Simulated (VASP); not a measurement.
# YMgAl (P-62m) in VASP: further runs, part 2 of 2

VASP 6.6.1. Earlier steps stand in the parts before.

## 3. Single point, r2SCAN

Input file POSCAR:

```
YMgAl
1.0
    7.3617353695      0.0000000000      0.0000000000
   -3.6808676847      6.3754498459      0.0000000000
    0.0000000000      0.0000000000      4.5494779620
Y Mg Al
3 3 3
Direct
    0.0000000000      0.5669231767      0.0000000000
    0.4330768233      0.4330768233      0.0000000000
    0.5669231767      0.0000000000      0.0000000000
    0.7591870748      0.7591870748      0.5000000000
    0.2408129252      0.0000000000      0.5000000000
    0.0000000000      0.2408129252      0.5000000000
    0.6666666667      0.3333333333      0.5000000000
    0.0000000000      0.0000000000      0.0000000000
    0.3333333333      0.6666666667      0.5000000000
```

Input file INCAR.step1:

```
  ALGO = Normal
  EDIFF = 1E-5
  ENCUT = 660
  GGA = PE
  GGA_COMPAT = F
  ISMEAR = 0
  LASPH = T
  LCHARG = F
  LREAL = F
  LWAVE = T
  NBANDS = 34
  NELM = 120
  PREC = Accurate
  SIGMA = 0.1
```

Input file INCAR.step2:

```
  ALGO = Normal
  EDIFF = 1E-6
  ENCUT = 660
  GGA_COMPAT = F
  ISIF = 2
  ISMEAR = 0
  ISTART = 1
  LASPH = T
  LCHARG = F
  LMIXTAU = T
  LREAL = F
  LWAVE = F
  METAGGA = R2SCAN
  NBANDS = 34
  NELM = 120
  PREC = Accurate
  SIGMA = 0.1
```

Input file KPOINTS:

```
k-points
0
Gamma
  6 6 8
```

Potentials or basis: VASP PAW PBE potentials, release 64 (Y_sv, Mg, Al).

Launch:

```
> cat potpaw_PBE.64/Y_sv/POTCAR potpaw_PBE.64/Mg/POTCAR potpaw_PBE.64/Al/POTCAR > POTCAR
> cp INCAR.step1 INCAR
> mpirun -np 1 vasp_std > vasp.out
> cp INCAR.step2 INCAR
> mpirun -np 1 vasp_std > vasp.out
```

OUTCAR:

```text
EDIFF = 1E-6
   ENCUT = 660
   ISIF = 2
   ISMEAR = 0
   ISTART = 1
   LASPH = T
   LREAL = F
   METAGGA = R2SCAN
   NELM = 120
   PREC = Accurate

 ion  position               nearest neighbor table
   1  0.000  0.567  0.000-   9 3.15   9 3.15   7 3.15   7 3.15   8 3.19   6 3.31   6 3.31   4 3.58
                             4 3.58   5 3.58   5 3.58   2 3.78   3 3.78   2 3.78   3 3.78
   2  0.433  0.433  0.000-   9 3.15   9 3.15   7 3.15   7 3.15   8 3.19   4 3.31   4 3.31   5 3.58
                             5 3.58   6 3.58   6 3.58   3 3.78   3 3.78   1 3.78   1 3.78
   3  0.567  0.000  0.000-   7 3.15   7 3.15   9 3.15   9 3.15   8 3.19   5 3.31   5 3.31   4 3.58
                             4 3.58   6 3.58   6 3.58   2 3.78   2 3.78   1 3.78   1 3.78
   4  0.759  0.759  0.500-   7 2.86   9 2.86   8 2.88   8 2.88   6 3.07   5 3.07   2 3.31   2 3.31
                             3 3.58   3 3.58   1 3.58   1 3.58
   5  0.241  0.000  0.500-   9 2.86   7 2.86   8 2.88   8 2.88   6 3.07   4 3.07   3 3.31   3 3.31
                             2 3.58   2 3.58   1 3.58   1 3.58
   6  0.000  0.241  0.500-   7 2.86   9 2.86   8 2.88   8 2.88   5 3.07   4 3.07   1 3.31   1 3.31
                             2 3.58   2 3.58   3 3.58   3 3.58
   7  0.667  0.333  0.500-   6 2.86   5 2.86   4 2.86   3 3.15   3 3.15   1 3.15   1 3.15   2 3.15
                             2 3.15
   8  0.000  0.000  0.000-   6 2.88   6 2.88   5 2.88   5 2.88   4 2.88   4 2.88   1 3.19   3 3.19
                             2 3.19
   9  0.333  0.667  0.500-   5 2.86   6 2.86   4 2.86   1 3.15   1 3.15   3 3.15   3 3.15   2 3.15
                             2 3.15

  LATTYP: Found a hexagonal cell.
 ALAT       =     7.3617353695
 C/A-ratio  =     0.6179898806

  Lattice vectors:

 A1 = (   7.3617353695,   0.0000000000,   0.0000000000)
 A2 = (  -3.6808676847,   6.3754498459,   0.0000000000)
 A3 = (   0.0000000000,   0.0000000000,   4.5494779620)

Analysis of symmetry for initial positions (statically):
=====================================================================
 Subroutine PRICEL returns:
 Original cell was already a primitive cell.

 Routine SETGRP: Setting up the symmetry group for a
 hexagonal supercell.

 Subroutine GETGRP returns: Found 12 space group operations
 (whereof 12 operations were pure point group operations)
 out of a pool of 24 trial point group operations.

The static configuration has the point symmetry D_3h.

[... 155 lines left out ...]
   LEPSILON=     F    determine dielectric tensor
   LRPA    =     F    only Hartree local field effects (RPA)
 non-spin polarized calculation
 Gauss-broadening in eV      SIGMA  =   0.10
  energy-cutoff  :      660.00
  volume of cell :      213.53
 maximum number of plane-waves:      8250
 NGX is ok and might be reduce to    64
   NGX = 31   NGY = 31   NGZ = 19

 number of electron      48.0000001 magnetization

 Free energy of the ion-electron system (eV)
  ---------------------------------------------------
  ext. energy  EPLUGINS =         0.00000000
  ---------------------------------------------------
  free energy    TOTEN  =       -96.88644159 eV

  energy without entropy =      -96.87631395  energy(sigma->0) =      -96.88137777

 E-fermi :   3.8927     XC(G=0):  -9.9711

 val. band max:        3.8810652986   @ k =   0.1667   0.1667   0.0000
 cond. band min:       3.9530686943   @ k =   0.1667   0.1667   0.0000
 fundamental gap:      0.0720033957
 Fermi energy:         3.8926571743

 k-point     1 :       0.0000    0.0000    0.0000
  band No.  band energies     occupation
      1     -40.3986      2.00000
      2     -40.3806      2.00000
      3     -40.3806      2.00000
      4     -19.8363      2.00000
      5     -19.8363      2.00000
      6     -19.8004      2.00000
[... 877 lines left out ...]
     33       7.2593      0.00000
     34       7.3443      0.00000

 [... further k-points ...]
[... 5 lines left out ...]
  --------------------------------------------------------------------------------------
  -------------------------------------------------------------------------------------
  Total       -0.2330992     -0.2330992     -0.2302360     -0.0000000     -0.0000000      0.0000000
  in kB       -1.7490363     -1.7490363     -1.7275522     -0.0000000     -0.0000000      0.0000000
  external PRESSURE =      -1.7418749 kB  Pullay stress =       0.0000000 kB

 VOLUME and BASIS-vectors are now :
 -----------------------------------------------------------------------------
  energy-cutoff  :      660.00
  volume of cell :      213.53
      direct lattice vectors                 reciprocal lattice vectors
     7.361735369  0.000000000  0.000000000     0.135837537  0.078425839  0.000000000
    -3.680867685  6.375449846  0.000000000     0.000000000  0.156851677  0.000000000
     0.000000000  0.000000000  4.549477962     0.000000000  0.000000000  0.219805439

 POSITION                                       TOTAL-FORCE (eV/Angst)
 -----------------------------------------------------------------------------------
     -2.08677      3.61439      0.00000        -0.000863      0.001495     -0.000000
      1.59410      2.76106      0.00000        -0.000863     -0.001495      0.000000
      4.17354      0.00000      0.00000         0.001726      0.000000      0.000000
      2.79447      4.84016      2.27474         0.001677      0.002904      0.000000
      1.77280      0.00000      2.27474        -0.003353      0.000000      0.000000
     -0.88640      1.53529      2.27474         0.001677     -0.002904      0.000000
      3.68087      2.12515      2.27474         0.000000      0.000000      0.000000
      0.00000      0.00000      0.00000        -0.000000      0.000000      0.000000
     -0.00000      4.25030      2.27474        -0.000000      0.000000      0.000000
 -----------------------------------------------------------------------------------
    total drift:                                0.000001      0.000001     -0.000000

  FREE ENERGIE OF THE ION-ELECTRON SYSTEM (eV)
  ---------------------------------------------------
  free  energy   TOTEN  =       -96.8864415874 eV

  energy  without entropy=      -96.8763139532  energy(sigma->0) =      -96.88137777
```

OUTCAR.step1:

```text
EDIFF = 1E-5
   ENCUT = 660
   GGA = PE
   ISMEAR = 0
[... 1147 lines left out ...]
     -0.88640      1.53529      2.27474        -0.014646      0.025368     -0.000000
      3.68087      2.12515      2.27474         0.000000      0.000000     -0.000000
      0.00000      0.00000      0.00000         0.000000      0.000000     -0.000000
     -0.00000      4.25030      2.27474        -0.000000      0.000000     -0.000000
 -----------------------------------------------------------------------------------
    total drift:                                0.000000      0.000000     -0.000000

  FREE ENERGIE OF THE ION-ELECTRON SYSTEM (eV)
  ---------------------------------------------------
  free  energy   TOTEN  =       -38.0857967800 eV

  energy  without entropy=      -38.0756208091  energy(sigma->0) =      -38.08070879
```

It took 47 min on 1 thread of AMD EPYC 7R13, shared host; peak memory 0.7 GiB.

What came out:

- Free energy: -96.8864 eV
- Pressure: -0.2 GPa
- Largest force: 0.003 eV/Å
- Band gap on the k mesh: zero (bands 24 and 25 overlap by 0.65 eV)

Forces in eV/Å, atoms in the order of the input:
```
Y   -0.001  0.001  0.000
Y   -0.001 -0.001  0.000
Y    0.002  0.000  0.000
Mg   0.002  0.003  0.000
Mg  -0.003  0.000  0.000
Mg   0.002 -0.003  0.000
Al   0.000  0.000  0.000
Al   0.000  0.000  0.000
Al   0.000  0.000  0.000
```

Caveat: the PAW data sets were made with another functional, which shifts forces and pressure a little.

The gap in the log of VASP goes by the Fermi energy; the results here count the filled bands.